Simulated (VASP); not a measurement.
# Hf2SnC (P6_3/mmc) in VASP: notebook

Hf2SnC is run at these levels: PBEsol; tasks: single point.

Everything below comes from runs of VASP 6.6.1. Logs are shortened: lines on timing, memory, paths and dates and some standing lists are left out, and cuts for length are marked.

## 1. The cell of the first run

Symmetry: P6_3/mmc, No. 194, hexagonal system. Conventional cell: a = 3.189 Å, b = 3.189 Å, c = 14.021 Å, α = 90.00°, β = 90.00°, γ = 120.00°. Hf (site symmetry 3m) has 3 C at 2.21 Å and 3 Sn at 2.93 Å and 9 Hf at 3.07 to 3.19 Å within 3.2 Å. Within 4.0 Å of Sn (site symmetry -6m2) lie 6 Hf at 2.93 Å and 6 Sn at 3.19 Å and 6 C at 3.96 Å. C (site symmetry -3m) has 6 Hf at 2.21 Å within 2.9 Å.

## 2. Single point, PBEsol (15.43 Å³/atom)

INCAR reads:

```
SYSTEM = Hf2SnC
PREC     = Accurate       ! precision mode
ENCUT    = 520            ! plane-wave cutoff, eV
EDIFF    = 1E-7           ! SCF threshold, eV
ISMEAR   = 0              ! smearing method
SIGMA    = 0.1            ! smearing width, eV
LREAL    = .FALSE.        ! projectors in reciprocal space
LASPH    = .TRUE.         ! aspherical terms in the spheres
NELM     = 80             ! most SCF steps
ALGO     = Normal         ! electronic algorithm
ISIF     = 2              ! what is computed and relaxed
LWAVE    = .FALSE.        ! write WAVECAR
LCHARG   = .FALSE.        ! write CHGCAR
GGA      = PS             ! functional
NBANDS   = 48             ! bands
```

KPOINTS reads:

```
regular mesh
0
G
  12 12 4
  0 0 0
```

POSCAR reads:

```
Hf2SnC
1.0
    3.1886919256      0.0000000000      0.0000000000
   -1.5943459628      2.7614882124      0.0000000000
    0.0000000000      0.0000000000     14.0212507801
Hf Sn C
4 2 2
Direct
    0.3333333333      0.6666666667      0.0874731586
    0.6666666667      0.3333333333      0.5874731586
    0.6666666667      0.3333333333      0.9125268414
    0.3333333333      0.6666666667      0.4125268414
    0.3333333333      0.6666666667      0.7500000000
    0.6666666667      0.3333333333      0.2500000000
    0.0000000000      0.0000000000      0.0000000000
    0.0000000000      0.0000000000      0.5000000000
```

Potentials or basis: VASP PAW PBE potentials, release 64 (Hf_pv, Sn_d, C).

Command:

```bash
$ cat potpaw_PBE.64/Hf_pv/POTCAR potpaw_PBE.64/Sn_d/POTCAR potpaw_PBE.64/C/POTCAR > POTCAR
$ mpirun -np 1 vasp_std > vasp.out
```

OUTCAR:

```text
SYSTEM = Hf2SnC
   PREC = Accurate
   ENCUT = 520
   EDIFF = 1E-7
   ISMEAR = 0
   LREAL = .FALSE.
   LASPH = .TRUE.
   NELM = 80
   ISIF = 2
   GGA = PS

 ion  position               nearest neighbor table
   1  0.333  0.667  0.087-   7 2.21   7 2.21   7 2.21   6 2.93   6 2.93   6 2.93   3 3.07   3 3.07
                             3 3.07
   2  0.667  0.333  0.587-   8 2.21   8 2.21   8 2.21   5 2.93   5 2.93   5 2.93   4 3.07   4 3.07
                             4 3.07
   3  0.667  0.333  0.913-   7 2.21   7 2.21   7 2.21   5 2.93   5 2.93   5 2.93   1 3.07   1 3.07
                             1 3.07
   4  0.333  0.667  0.413-   8 2.21   8 2.21   8 2.21   6 2.93   6 2.93   6 2.93   2 3.07   2 3.07
                             2 3.07
   5  0.333  0.667  0.750-   2 2.93   3 2.93   2 2.93   3 2.93   2 2.93   3 2.93
   6  0.667  0.333  0.250-   1 2.93   4 2.93   1 2.93   4 2.93   1 2.93   4 2.93
   7  0.000  0.000  0.000-   1 2.21   3 2.21   1 2.21   3 2.21   3 2.21   1 2.21
   8  0.000  0.000  0.500-   2 2.21   4 2.21   4 2.21   2 2.21   2 2.21   4 2.21

  LATTYP: Found a hexagonal cell.
 ALAT       =     3.1886919256
 C/A-ratio  =     4.3971795041

  Lattice vectors:

 A1 = (   3.1886919256,   0.0000000000,   0.0000000000)
 A2 = (  -1.5943459628,   2.7614882124,   0.0000000000)
 A3 = (   0.0000000000,   0.0000000000,  14.0212507801)

Analysis of symmetry for initial positions (statically):
=====================================================================
 Subroutine PRICEL returns:
 Original cell was already a primitive cell.

 Routine SETGRP: Setting up the symmetry group for a
 hexagonal supercell.

 Subroutine GETGRP returns: Found 24 space group operations
 (whereof 12 operations were pure point group operations)
 out of a pool of 24 trial point group operations.

The static configuration has the point symmetry D_3d.
 The point group associated with its full space group is D_6h.

Analysis of symmetry for dynamics (positions and initial velocities):
=====================================================================
 Subroutine PRICEL returns:
 Original cell was already a primitive cell.

 Routine SETGRP: Setting up the symmetry group for a
 hexagonal supercell.

 Subroutine GETGRP returns: Found 24 space group operations
 (whereof 12 operations were pure point group operations)
 out of a pool of 24 trial point group operations.

The dynamic configuration has the point symmetry D_3d.
 The point group associated with its full space group is D_6h.

 Subroutine INISYM returns: Found 24 space group operations
 (whereof 12 operations are pure point group operations),
 and found     1 'primitive' translations

----------------------------------------------------------------------------------------

                                     Primitive cell

  volume of cell :     123.4646

  direct lattice vectors                    reciprocal lattice vectors
     3.188691926  0.000000000  0.000000000     0.313608220  0.181061790  0.000000000
    -1.594345963  2.761488212  0.000000000     0.000000000  0.362123581  0.000000000
     0.000000000  0.000000000 14.021250780     0.000000000  0.000000000  0.071320313

  length of vectors
     3.188691926  3.188691926 14.021250780     0.362123581  0.362123581  0.071320313

  position of ions in fractional coordinates (direct lattice)
     0.333333333  0.666666667  0.087473159
     0.666666667  0.333333333  0.587473159
     0.666666667  0.333333333  0.912526841
     0.333333333  0.666666667  0.412526841
     0.333333333  0.666666667  0.750000000
     0.666666667  0.333333333  0.250000000
     0.000000000  0.000000000  0.000000000
     0.000000000  0.000000000  0.500000000

  ion indices of the primitive-cell ions
   primitive index   ion index
                 1           1
                 2           2
                 3           3
                 4           4
                 5           5
                 6           6
                 7           7
                 8           8

----------------------------------------------------------------------------------------

 KPOINTS: regular mesh

Automatic generation of k-mesh.
 Grid dimensions read from file:
 generate k-points for:   12   12    4

 Generating k-lattice:

  Cartesian coordinates                     Fractional coordinates (reciprocal lattice)
     0.026134018  0.015088483  0.000000000     0.083333333  0.000000000  0.000000000
     0.000000000  0.030176965  0.000000000     0.000000000  0.083333333  0.000000000
     0.000000000  0.000000000  0.017830078     0.000000000  0.000000000  0.250000000

  Length of vectors
     0.030176965  0.030176965  0.017830078

  Shift w.r.t. Gamma in fractional coordinates (k-lattice)
     0.000000000  0.000000000  0.000000000

 Subroutine IBZKPT returns following result:
 ===========================================

 Found     57 irreducible k-points:

 Following reciprocal coordinates:
            Coordinates               Weight
  0.000000  0.000000  0.000000      1.000000
  0.083333  0.000000  0.000000      6.000000
  0.166667 -0.000000  0.000000      6.000000
  0.250000 -0.000000  0.000000      6.000000
  0.333333 -0.000000  0.000000      6.000000
  0.416667 -0.000000  0.000000      6.000000
[... 16 lines left out ...]
  0.250000 -0.000000  0.250000     12.000000
  0.333333 -0.000000  0.250000     12.000000
 [... further k-points ...]
   k-points           NKPTS =     57   k-points in BZ     NKDIM =     57   number of bands    NBANDS=     48
   number of dos      NEDOS =    301   number of ions     NIONS =      8
   total plane-waves  NPLWV =  62208
   dimension x,y,z NGX =    24 NGY =   24 NGZ =  108
   dimension x,y,z NGXF=    48 NGYF=   48 NGZF=  216
   ions per type =               4   2   2
   NGX,Y,Z   is equivalent  to a cutoff of  12.51, 12.51, 12.81 a.u.
   NGXF,Y,Z  is equivalent  to a cutoff of  25.03, 25.03, 25.61 a.u.
 SYSTEM =  Hf2SnC
   PREC   = accura    normal or accurate (medium, high low for compatibility)
   ISTART =      0    job   : 0-new  1-cont  2-samecut
   ICHARG =      2    charge: 1-file 2-atom 10-const
   ISPIN  =      1    spin polarized calculation?
   LNONCOLLINEAR =      F non collinear calculations
   LSORBIT =      F    spin-orbit coupling
   LASPH  =      T    aspherical Exc in radial PAW
   ENCUT  =  520.0 eV  38.22 Ry    6.18 a.u.   5.93  5.93 26.07*2*pi/ulx,y,z
   NELM   =     80;   NELMIN=  2; NELMDL= -5     # of ELM steps
   EDIFF  = 0.1E-06   stopping-criterion for ELM
   LREAL  =      F    real-space projection
   EDIFFG = 0.1E-05   stopping-criterion for IOM
   NSW    =      0    number of steps for IOM
   IBRION =     -1    ionic relax: 0-MD 1-quasi-New 2-CG
   NFREE  =      0    steps in history (QN), initial steepest desc. (CG)
   ISIF   =      2    stress and relaxation
   ISYM   =      2    0-nonsym 1-usesym 2-fastsym
   POTIM  = 0.5000    time-step for ionic-motion
   TEBEG  =    0.0;   TEEND  =   0.0 temperature during run
   PSTRESS=    0.0 pullay stress
   NELECT =      76.0000    total number of electrons
   NUPDOWN=      -1.0000    fix difference up-down
   EMIN   =  10.00;   EMAX   =-10.00  energy-range for DOS
   EFERMI =   0.00;   METHOD = LEGACY
   ISMEAR =     0;   SIGMA  =   0.10  broadening in eV -4-tet -1-fermi 0-gaus
   EFERMI_NEDOS =   21; number of points for ismear=-14 and -15
   IALGO  =     38    algorithm
   IMIX   =      4    mixing-type and parameters
     AMIX     =   0.40;   BMIX     =  1.00
     AMIX_MAG =   1.60;   BMIX_MAG =  1.00
  volume/ion in A,a.u.               =      15.43       104.15
  Fermi-wavevector in a.u.,A,eV,Ry     =   1.392618  2.631666 26.386916  1.939384
  Thomas-Fermi vector in A             =   2.516343
   LORBIT       =      0    0 simple, 1 ext, 2 COOP (PROOUT), +10 PAW based schemes
   GGA     = PS    functional components
   LHFCALC =     F    Hartree Fock is set to
   AEXX    =    0.0000 exact exchange contribution
   IVDW    =     0    specifies the selected vdW correction
   LEPSILON=     F    determine dielectric tensor
   LRPA    =     F    only Hartree local field effects (RPA)
 non-spin polarized calculation
 Gauss-broadening in eV      SIGMA  =   0.10
  energy-cutoff  :      520.00
  volume of cell :      123.46
 maximum number of plane-waves:      3358
 NGX is ok and might be reduce to    24
   NGX = 11   NGY = 11   NGZ = 53

 number of electron      76.0000002 magnetization

 Free energy of the ion-electron system (eV)
  ---------------------------------------------------
  ext. energy  EPLUGINS =         0.00000000
  ---------------------------------------------------
  free energy    TOTEN  =       -76.05215859 eV

  energy without entropy =      -76.03547496  energy(sigma->0) =      -76.04381678

 E-fermi :   8.3371     XC(G=0): -12.3790

 val. band max:        8.3059368256   @ k =   0.0833   0.0833   0.2500
 cond. band min:       8.3466021155   @ k =   0.0833   0.0833   0.5000
 fundamental gap:      0.0406652899
 Fermi energy:         8.3370986080

 k-point     1 :       0.0000    0.0000    0.0000
  band No.  band energies     occupation
      1     -22.2552      2.00000
      2     -22.2420      2.00000
      3     -21.6257      2.00000
      4     -21.6099      2.00000
      5     -21.4563      2.00000
      6     -21.4563      2.00000
[... 40 lines left out ...]
     47      12.4131      0.00000
     48      12.4659      0.00000

 k-point     2 :       0.0833    0.0000    0.0000
  band No.  band energies     occupation
      1     -22.2417      2.00000
      2     -22.2295      2.00000
      3     -21.6400      2.00000
      4     -21.6255      2.00000
      5     -21.4925      2.00000
      6     -21.4922      2.00000
[... 40 lines left out ...]
     47      12.5967      0.00000
     48      12.7231      0.00000

 k-point     3 :       0.1667   -0.0000    0.0000
  band No.  band energies     occupation
      1     -22.2062      2.00000
      2     -22.1970      2.00000
      3     -21.7167      2.00000
      4     -21.7073      2.00000
      5     -21.5608      2.00000
      6     -21.5571      2.00000
[... 40 lines left out ...]
     47      12.4810      0.00000
     48      12.5532      0.00000

 k-point     4 :       0.2500   -0.0000    0.0000
  band No.  band energies     occupation
      1     -22.1662      2.00000
      2     -22.1613      2.00000
      3     -21.8720      2.00000
      4     -21.8657      2.00000
      5     -21.6798      2.00000
      6     -21.6746      2.00000
[... 958 lines left out ...]
     47      12.6024      0.00000
     48      12.6810      0.00000

 k-point    23 :       0.2500   -0.0000    0.2500
  band No.  band energies     occupation
      1     -22.1655      2.00000
      2     -22.1620      2.00000
      3     -21.8711      2.00000
      4     -21.8666      2.00000
      5     -21.6791      2.00000
      6     -21.6753      2.00000
[... 40 lines left out ...]
     47      12.3296      0.00000
     48      12.4150      0.00000

 k-point    24 :       0.3333   -0.0000    0.2500
  band No.  band energies     occupation
      1     -22.1591      2.00000
      2     -22.1580      2.00000
      3     -22.0287      2.00000
      4     -22.0254      2.00000
      5     -21.7757      2.00000
      6     -21.7705      2.00000
[... 40 lines left out ...]
     47      12.2946      0.00000
     48      12.5647      0.00000

 [... further k-points ...]
[... 5 lines left out ...]
  --------------------------------------------------------------------------------------
  -------------------------------------------------------------------------------------
  Total       13.2267330     13.2267330     13.1030604     -0.0000000      0.0000000      0.0000000
  in kB      171.6408494    171.6408494    170.0359732     -0.0000000      0.0000000      0.0000000
  external PRESSURE =     171.1058906 kB  Pullay stress =       0.0000000 kB

 VOLUME and BASIS-vectors are now :
 -----------------------------------------------------------------------------
  energy-cutoff  :      520.00
  volume of cell :      123.46
      direct lattice vectors                 reciprocal lattice vectors
     3.188691926  0.000000000  0.000000000     0.313608220  0.181061790  0.000000000
    -1.594345963  2.761488212  0.000000000     0.000000000  0.362123581  0.000000000
     0.000000000  0.000000000 14.021250780     0.000000000  0.000000000  0.071320313

 POSITION                                       TOTAL-FORCE (eV/Angst)
 -----------------------------------------------------------------------------------
     -0.00000      1.84099      1.22648         0.000000      0.000000     -0.051620
      1.59435      0.92050      8.23711        -0.000000      0.000000     -0.051620
      1.59435      0.92050     12.79477        -0.000000      0.000000      0.051620
     -0.00000      1.84099      5.78414         0.000000     -0.000000      0.051620
     -0.00000      1.84099     10.51594        -0.000000      0.000000      0.000000
      1.59435      0.92050      3.50531         0.000000     -0.000000      0.000000
      0.00000      0.00000      0.00000         0.000000      0.000000      0.000000
      0.00000      0.00000      7.01063         0.000000      0.000000      0.000000
 -----------------------------------------------------------------------------------
    total drift:                                0.000000     -0.000000      0.000000

  FREE ENERGIE OF THE ION-ELECTRON SYSTEM (eV)
  ---------------------------------------------------
  free  energy   TOTEN  =       -76.0521585945 eV

  energy  without entropy=      -76.0354749575  energy(sigma->0) =      -76.04381678
```

Run time: 3 min. Hardware: 1 thread of Intel Xeon 6975P-C (Granite Rapids), shared host; peak memory 0.43 GiB.

Results:

```yaml
Free_energy: -76.0522 eV
Pressure: 17.1 GPa
Largest_force: 0.052 eV/Å
Band_gap_on_the_k_mesh: zero (bands 38 and 39 overlap by 1.90 eV)
```

Forces in eV/Å, atoms in the order of the input:
```
Hf   0.000  0.000 -0.052
Hf   0.000  0.000 -0.052
Hf   0.000  0.000  0.052
Hf   0.000  0.000  0.052
Sn   0.000  0.000  0.000
Sn   0.000  0.000  0.000
C    0.000  0.000  0.000
C    0.000  0.000  0.000
```

Stress tensor (GPa, compression positive):
```
17.16  0.00  0.00
 0.00 17.16  0.00
 0.00  0.00 17.00
```

Caveat: the cell stands under pressure; the PAW data sets were made with another functional, which shifts forces and pressure a little; spin-orbit coupling is left out, which moves the levels of the heavy elements.

[end of part 1 of 4]

The gap in the log of VASP goes by the Fermi energy; the results here count the filled bands.